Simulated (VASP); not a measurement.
# ZrSe2: band edges, masses and strain, part 4 of 11

The runs below take ZrSe2 at its given cell and follow the band edges through several levels. The start is a cell from a database of measured crystal structures.

VASP 6.6.1, plane waves and PAW; the level of theory is named at each step.

So far, least gap on mesh and path (eV): step 3 (bands on a dense mesh, PBE) 0.299; step 5 (bands with spin-orbit coupling, PBE, spin-orbit coupling) 0.161.

The database entry behind the starting cell differs from later determinations by our own check (c about 0.8 % long), so it need not match the best structure at ambient conditions.

## Step 7: Dielectric tensor, Born charges and zone-centre modes

This step: PBE; plane waves and PAW (Zr_sv, Se) (VASP 6.6.1).

Perturbation theory gives the screening, the Born charges and the zone-centre modes; it wants a tight threshold.

INCAR

```
SYSTEM = ZrSe2
PREC = Accurate
ENCUT = 400
EDIFF = 1E-08
NELM = 100
ISMEAR = 0
SIGMA = 0.02
LREAL = .FALSE.
ALGO = Normal
GGA = PE
NBANDS = 18
LASPH = .TRUE.
LORBIT = 11
LWAVE = .FALSE.
LCHARG = .FALSE.
KPAR = 4
IBRION = 8
LEPSILON = .TRUE.
```

POSCAR

```
ZrSe2
1.0
    3.7980000000      0.0000000000      0.0000000000
   -1.8990000000      3.2891640000      0.0000000000
    0.0000000000      0.0000000000      6.1920000000
Zr Se
1 2
Direct
    0.0000000000      0.0000000000      0.0000000000
    0.3333330000      0.6666670000      0.2546983659
    0.6666670000      0.3333330000      0.7453016341
```

KPOINTS

```
Automatic mesh
0
Gamma
12 12 6
0 0 0
```

The projector-augmented-wave data sets are Zr_sv and Se (PBE family, release 64).

Launch:

```bash
mpirun -np 4 vasp_std
```

What it wrote:

```text
[... set-up lines as in an earlier step ...]
 entering main loop
       N       E                     dE             d eps       ncg     rms          rms(c)
DAV:   1     0.141924983692E+03    0.14192E+03   -0.10096E+04  3608   0.992E+02
DAV:   2    -0.132049670867E+02   -0.15513E+03   -0.15210E+03  4704   0.252E+02
DAV:   3    -0.210999878046E+02   -0.78950E+01   -0.78621E+01  6054   0.520E+01
DAV:   4    -0.212184790196E+02   -0.11849E+00   -0.11834E+00  4960   0.592E+00
DAV:   5    -0.212213140380E+02   -0.28350E-02   -0.28342E-02  5512   0.687E-01    0.128E+01
DAV:   6    -0.196321540294E+02    0.15892E+01   -0.57374E+00  3998   0.129E+01    0.511E+00
DAV:   7    -0.195775992177E+02    0.54555E-01   -0.44235E-01  4480   0.367E+00    0.260E+00
DAV:   8    -0.195755649902E+02    0.20342E-02   -0.93957E-02  4742   0.181E+00    0.480E-01
DAV:   9    -0.195766299707E+02   -0.10650E-02   -0.10334E-02  4180   0.708E-01    0.245E-01
DAV:  10    -0.195769356026E+02   -0.30563E-03   -0.91183E-04  5412   0.233E-01    0.909E-02
DAV:  11    -0.195769161108E+02    0.19492E-04   -0.32445E-05  4472   0.365E-02    0.258E-02
DAV:  12    -0.195769264064E+02   -0.10296E-04   -0.23726E-05  4030   0.295E-02    0.865E-03
DAV:  13    -0.195769276454E+02   -0.12390E-05   -0.18246E-06  4816   0.779E-03    0.269E-03
DAV:  14    -0.195769276440E+02    0.14784E-08   -0.48649E-07  4068   0.362E-03    0.567E-04
DAV:  15    -0.195769276305E+02    0.13513E-07   -0.34035E-08  4822   0.112E-03    0.418E-04
DAV:  16    -0.195769276620E+02   -0.31581E-07   -0.22083E-09  2414   0.299E-04    0.941E-05
DAV:  17    -0.195769276673E+02   -0.53117E-08   -0.54478E-10  2348   0.147E-04
   1 F= -.19576928E+02 E0= -.19576928E+02  d E =-.130732E-15
 Linear response reoptimize wavefunctions to high precision
DAV:   1    -0.195769276689E+02   -0.15148E-08   -0.10451E-10  2412   0.573E-05
DAV:   2    -0.195769276688E+02    0.32742E-10   -0.26406E-11  2252   0.269E-05
 Linear response G [H, r] |phi>, progress :
  Direction:   1
       N       E                     dE             d eps       ncg     rms
RMM:   1    -0.104385376802E+03   -0.10439E+03    0.68750E+02  7632   0.163E+02
RMM:   2    -0.977720196797E+02    0.66134E+01   -0.34065E+01  6821   0.295E+01
RMM:   3    -0.993983875516E+02   -0.16264E+01   -0.11110E+01  8880   0.102E+01
RMM:   4    -0.997334819042E+02   -0.33509E+00   -0.25867E+00  9034   0.483E+00
RMM:   5    -0.998117946084E+02   -0.78313E-01   -0.55658E-01  9137   0.209E+00
RMM:   6    -0.998242590462E+02   -0.12464E-01   -0.96759E-02  9300   0.924E-01
RMM:   7    -0.998271226700E+02   -0.28636E-02   -0.19901E-02  9475   0.388E-01
RMM:   8    -0.998276002874E+02   -0.47762E-03    0.15143E-03  9566   0.183E-01
RMM:   9    -0.998277232247E+02   -0.12294E-03   -0.16169E-03  9648   0.880E-02
RMM:  10    -0.998277433687E+02   -0.20144E-04    0.23820E-03  9709   0.456E-02
RMM:  11    -0.998277733392E+02   -0.29971E-04   -0.22197E-03  9730   0.242E-02
RMM:  12    -0.998277799178E+02   -0.65786E-05    0.32431E-04  9583   0.134E-02
RMM:  13    -0.998277820993E+02   -0.21815E-05   -0.40995E-04  9431   0.805E-03
RMM:  14    -0.998277786198E+02    0.34795E-05    0.20944E-04  9248   0.527E-03
RMM:  15    -0.998277877434E+02   -0.91236E-05   -0.24928E-04  9104   0.383E-03
RMM:  16    -0.998277872318E+02    0.51156E-06   -0.31223E-05  8823   0.307E-03
RMM:  17    -0.998277883176E+02   -0.10858E-05   -0.16401E-04  8615   0.268E-03
RMM:  18    -0.998277878894E+02    0.42822E-06   -0.46448E-05  8327   0.247E-03
RMM:  19    -0.998277877555E+02    0.13396E-06   -0.96734E-05  8033   0.236E-03
RMM:  20    -0.998277870600E+02    0.69546E-06   -0.55130E-05  7724   0.230E-03
RMM:  21    -0.998277860505E+02    0.10095E-05   -0.11893E-04  7521   0.228E-03
 Linear response G [H, r] |phi>, progress :
  Direction:   2
       N       E                     dE             d eps       ncg     rms
RMM:   1    -0.100362124263E+03   -0.10036E+03    0.74068E+02  7703   0.165E+02
RMM:   2    -0.983333902276E+02    0.20287E+01   -0.35062E+01  6933   0.305E+01
RMM:   3    -0.100079867225E+03   -0.17465E+01   -0.12239E+01  8980   0.109E+01
RMM:   4    -0.100466553999E+03   -0.38669E+00   -0.27924E+00  9228   0.513E+00
RMM:   5    -0.100549782568E+03   -0.83229E-01   -0.61870E-01  9255   0.226E+00
RMM:   6    -0.100564687358E+03   -0.14905E-01   -0.13464E-01  9405   0.103E+00
RMM:   7    -0.100568070674E+03   -0.33833E-02   -0.27321E-02  9548   0.436E-01
RMM:   8    -0.100568675361E+03   -0.60469E-03    0.11208E-02  9700   0.205E-01
RMM:   9    -0.100568811379E+03   -0.13602E-03    0.65172E-03  9759   0.960E-02
RMM:  10    -0.100568825597E+03   -0.14218E-04    0.32411E-03  9918   0.488E-02
RMM:  11    -0.100568841452E+03   -0.15855E-04   -0.13706E-03  9929   0.249E-02
RMM:  12    -0.100568829984E+03    0.11468E-04    0.26743E-04  9800   0.136E-02
RMM:  13    -0.100568837240E+03   -0.72558E-05   -0.33463E-04  9666   0.795E-03
RMM:  14    -0.100568834021E+03    0.32185E-05    0.87629E-05  9481   0.512E-03
RMM:  15    -0.100568834882E+03   -0.86065E-06   -0.34590E-05  9366   0.364E-03
RMM:  16    -0.100568834500E+03    0.38187E-06    0.10391E-04  9036   0.285E-03
RMM:  17    -0.100568835786E+03   -0.12863E-05    0.63078E-06  8795   0.246E-03
RMM:  18    -0.100568835487E+03    0.29953E-06   -0.21764E-06  8420   0.226E-03
RMM:  19    -0.100568835554E+03   -0.67601E-07    0.30502E-05  8124   0.216E-03
RMM:  20    -0.100568835344E+03    0.21015E-06    0.76659E-05  7788   0.210E-03
RMM:  21    -0.100568835346E+03   -0.22878E-08    0.51712E-05  7564   0.208E-03
 Linear response G [H, r] |phi>, progress :
  Direction:   3
       N       E                     dE             d eps       ncg     rms
RMM:   1    -0.104003010623E+03   -0.10400E+03    0.72931E+02  7363   0.164E+02
RMM:   2    -0.976982516885E+02    0.63048E+01   -0.40621E+01  6604   0.303E+01
RMM:   3    -0.997102296177E+02   -0.20120E+01   -0.14001E+01  8556   0.106E+01
RMM:   4    -0.100075995542E+03   -0.36577E+00   -0.30510E+00  8733   0.490E+00
RMM:   5    -0.100159109379E+03   -0.83114E-01   -0.64993E-01  8880   0.207E+00
RMM:   6    -0.100168203457E+03   -0.90941E-02   -0.10694E-01  9119   0.915E-01
RMM:   7    -0.100172725418E+03   -0.45220E-02   -0.22391E-02  9270   0.379E-01
RMM:   8    -0.100173193299E+03   -0.46788E-03   -0.25511E-02  9496   0.177E-01
RMM:   9    -0.100173128407E+03    0.64892E-04    0.44112E-03  9540   0.862E-02
RMM:  10    -0.100173281046E+03   -0.15264E-03    0.18767E-03  9609   0.448E-02
RMM:  11    -0.100173281484E+03   -0.43833E-06    0.38024E-03  9504   0.240E-02
RMM:  12    -0.100173330337E+03   -0.48853E-04    0.15361E-03  9285   0.136E-02
[...]
HAMIL_LR internal error: the vector H(1)-e(1) S(1) |phi(0)> is not orthogonal t
 o |phi(0)>         289          12 -1.012597034719641E-004
 HAMIL_LR internal error: the vector H(1)-e(1) S(1) |phi(0)> is not orthogonal t
 o |phi(0)>         382          12 -1.026632711383577E-004
 HAMIL_LR internal error: the vector H(1)-e(1) S(1) |phi(0)> is not orthogonal t
 o |phi(0)>         392          11 -1.025535198689890E-004
RMM:  12    -0.819187651277E-01    0.28657E-06   -0.40998E-07 41348   0.306E-04    0.288E-05
 HAMIL_LR internal error: the vector H(1)-e(1) S(1) |phi(0)> is not orthogonal t
 o |phi(0)>         101          11 -1.026689935788340E-004
 HAMIL_LR internal error: the vector H(1)-e(1) S(1) |phi(0)> is not orthogonal t
 o |phi(0)>         158          12 -1.021682844276964E-004
 HAMIL_LR internal error: the vector H(1)-e(1) S(1) |phi(0)> is not orthogonal t
 o |phi(0)>         271          12 -1.022303184754596E-004
 HAMIL_LR internal error: the vector H(1)-e(1) S(1) |phi(0)> is not orthogonal t
 o |phi(0)>         289          12 -1.012596708428015E-004
 HAMIL_LR internal error: the vector H(1)-e(1) S(1) |phi(0)> is not orthogonal t
 o |phi(0)>         392          11 -1.025534868229427E-004
 HAMIL_LR internal error: the vector H(1)-e(1) S(1) |phi(0)> is not orthogonal t
 o |phi(0)>         382          12 -1.026632381460613E-004
RMM:  13    -0.819188376072E-01   -0.72480E-07    0.31161E-07 42477   0.181E-04    0.206E-05
 HAMIL_LR internal error: the vector H(1)-e(1) S(1) |phi(0)> is not orthogonal t
 o |phi(0)>         101          11 -1.026689375168820E-004
 HAMIL_LR internal error: the vector H(1)-e(1) S(1) |phi(0)> is not orthogonal t
 o |phi(0)>         158          12 -1.021682284551122E-004
 HAMIL_LR internal error: the vector H(1)-e(1) S(1) |phi(0)> is not orthogonal t
 o |phi(0)>         271          12 -1.022302621394508E-004
 HAMIL_LR internal error: the vector H(1)-e(1) S(1) |phi(0)> is not orthogonal t
 o |phi(0)>         289          12 -1.012596151461235E-004
 HAMIL_LR internal error: the vector H(1)-e(1) S(1) |phi(0)> is not orthogonal t
 o |phi(0)>         382          12 -1.026631814352169E-004
 HAMIL_LR internal error: the vector H(1)-e(1) S(1) |phi(0)> is not orthogonal t
 o |phi(0)>         392          11 -1.025534304628945E-004
RMM:  14    -0.819189596083E-01   -0.12200E-06   -0.14765E-07 41890   0.122E-04    0.108E-05
 HAMIL_LR internal error: the vector H(1)-e(1) S(1) |phi(0)> is not orthogonal t
 o |phi(0)>         101          11 -1.026689583423605E-004
 HAMIL_LR internal error: the vector H(1)-e(1) S(1) |phi(0)> is not orthogonal t
 o |phi(0)>         158          12 -1.021682492840653E-004
 HAMIL_LR internal error: the vector H(1)-e(1) S(1) |phi(0)> is not orthogonal t
 o |phi(0)>         271          12 -1.022302831604899E-004
 HAMIL_LR internal error: the vector H(1)-e(1) S(1) |phi(0)> is not orthogonal t
 o |phi(0)>         289          12 -1.012596358554575E-004
 HAMIL_LR internal error: the vector H(1)-e(1) S(1) |phi(0)> is not orthogonal t
 o |phi(0)>         382          12 -1.026632026177969E-004
 HAMIL_LR internal error: the vector H(1)-e(1) S(1) |phi(0)> is not orthogonal t
 o |phi(0)>         392          11 -1.025534514061776E-004
RMM:  15    -0.819189261699E-01    0.33438E-07    0.15361E-07 41971   0.889E-05    0.938E-06
 HAMIL_LR internal error: the vector H(1)-e(1) S(1) |phi(0)> is not orthogonal t
 o |phi(0)>         101          11 -1.026689461247760E-004
 HAMIL_LR internal error: the vector H(1)-e(1) S(1) |phi(0)> is not orthogonal t
 o |phi(0)>         158          12 -1.021682370965990E-004
 HAMIL_LR internal error: the vector H(1)-e(1) S(1) |phi(0)> is not orthogonal t
 o |phi(0)>         271          12 -1.022302709047310E-004
 HAMIL_LR internal error: the vector H(1)-e(1) S(1) |phi(0)> is not orthogonal t
 o |phi(0)>         289          12 -1.012596237007084E-004
 HAMIL_LR internal error: the vector H(1)-e(1) S(1) |phi(0)> is not orthogonal t
 o |phi(0)>         382          12 -1.026631902779490E-004
 HAMIL_LR internal error: the vector H(1)-e(1) S(1) |phi(0)> is not orthogonal t
 o |phi(0)>         392          11 -1.025534390997770E-004
RMM:  16    -0.819189537667E-01   -0.27597E-07   -0.75105E-08 42534   0.710E-05    0.320E-06
 HAMIL_LR internal error: the vector H(1)-e(1) S(1) |phi(0)> is not orthogonal t
 o |phi(0)>         101          11 -1.026689382527604E-004
 HAMIL_LR internal error: the vector H(1)-e(1) S(1) |phi(0)> is not orthogonal t
 o |phi(0)>         158          12 -1.021682292454279E-004
 HAMIL_LR internal error: the vector H(1)-e(1) S(1) |phi(0)> is not orthogonal t
 o |phi(0)>         289          12 -1.012596158453513E-004
 HAMIL_LR internal error: the vector H(1)-e(1) S(1) |phi(0)> is not orthogonal t
 o |phi(0)>         271          12 -1.022302630111840E-004
 HAMIL_LR internal error: the vector H(1)-e(1) S(1) |phi(0)> is not orthogonal t
 o |phi(0)>         382          12 -1.026631823278536E-004
 HAMIL_LR internal error: the vector H(1)-e(1) S(1) |phi(0)> is not orthogonal t
 o |phi(0)>         392          11 -1.025534311410838E-004
RMM:  17    -0.819189742516E-01   -0.20485E-07    0.35827E-08 42707   0.614E-05    0.113E-06
 HAMIL_LR internal error: the vector H(1)-e(1) S(1) |phi(0)> is not orthogonal t
 o |phi(0)>         101          11 -1.026689391544783E-004
 HAMIL_LR internal error: the vector H(1)-e(1) S(1) |phi(0)> is not orthogonal t
 o |phi(0)>         158          12 -1.021682301425540E-004
 HAMIL_LR internal error: the vector H(1)-e(1) S(1) |phi(0)> is not orthogonal t
 o |phi(0)>         271          12 -1.022302639084455E-004
 HAMIL_LR internal error: the vector H(1)-e(1) S(1) |phi(0)> is not orthogonal t
 o |phi(0)>         289          12 -1.012596167347630E-004
 HAMIL_LR internal error: the vector H(1)-e(1) S(1) |phi(0)> is not orthogonal t
 o |phi(0)>         382          12 -1.026631832284318E-004
 HAMIL_LR internal error: the vector H(1)-e(1) S(1) |phi(0)> is not orthogonal t
 o |phi(0)>         392          11 -1.025534320431469E-004
RMM:  18    -0.819189722371E-01    0.20145E-08   -0.27280E-08 42301   0.554E-05    0.998E-07
 first order change of Fermi-energy   0.13044E-02
 force on displaced ion       2 direction 1 :  -3.490   0.001   0.000
 Born effective charge ion    2 direction 1 :  -3.836   0.000  -0.000
 Linear response progress:
  Degree of freedom:   4/  4
       N       E                     dE             d eps       ncg     rms          rms(c)
RMM:   1    -0.106721492993E+00   -0.10672E+00   -0.79941E-03  9042   0.129E+00
RMM:   2    -0.991154484302E-01    0.76060E-02   -0.49836E-03  6979   0.351E-01    0.150E-01
RMM:   3    -0.993109081167E-01   -0.19546E-03   -0.66832E-04  7233   0.117E-01    0.103E-01
RMM:   4    -0.994965560680E-01   -0.18565E-03   -0.20829E-04  7855   0.578E-02    0.436E-02
RMM:   5    -0.996309948815E-01   -0.13444E-03   -0.57971E-05  8099   0.323E-02    0.967E-03
RMM:   6    -0.996312990000E-01   -0.30412E-06   -0.21242E-05  8613   0.148E-02    0.407E-03
RMM:   7    -0.996296020384E-01    0.16970E-05   -0.58247E-06  8391   0.754E-03    0.124E-03
RMM:   8    -0.996277550395E-01    0.18470E-05   -0.42129E-06  8798   0.357E-03    0.485E-04
RMM:   9    -0.996299421576E-01   -0.21871E-05   -0.11227E-06  8802   0.190E-03    0.144E-04
RMM:  10    -0.996301073491E-01   -0.16519E-06    0.39476E-06  9015   0.936E-04    0.551E-05
RMM:  11    -0.996301621022E-01   -0.54753E-07   -0.81063E-07  9061   0.521E-04    0.416E-05
RMM:  12    -0.996301110112E-01    0.51091E-07    0.41262E-07  9207   0.274E-04    0.907E-06
RMM:  13    -0.996301016447E-01    0.93665E-08   -0.49415E-07  9066   0.163E-04    0.136E-05
RMM:  14    -0.996301156042E-01   -0.13959E-07    0.31531E-07  8943   0.102E-04    0.338E-06
RMM:  15    -0.996301165840E-01   -0.97984E-09   -0.15461E-07  9134   0.705E-05    0.569E-06
RMM:  16    -0.996301232716E-01   -0.66876E-08    0.16995E-09  8806   0.565E-05    0.124E-06
 first order change of Fermi-energy  -0.61948E+00
 force on displaced ion       2 direction 3 :  -0.000   0.000  -8.132
 Born effective charge ion    2 direction 3 :   0.000   0.000  -0.984
 Born effective charges drift removed
 Linear response finished
```

Wall time 10 min (4 MPI ranks of Intel Xeon 6975P-C (Granite Rapids), shared host); peak memory 3.8 GiB.

(Part 4 of 11 ends here.)

[Lines on the potential files, build, host, timing and source positions are cut from VASP's logs without a mark.]

[Logs are printed without paths, hosts, clocks, repeated set-up lines and the standing remarks that a program may print on its own settings, such as how far it seeks lower states.]

[Hosts, paths, dates, database ids (printed as entryN), source tags and the programs' standing remarks are cut or masked in the printed files.]

[In band tables of VASP the shares of atoms and orbitals are scaled to a sum of 1 inside the atoms' spheres.]
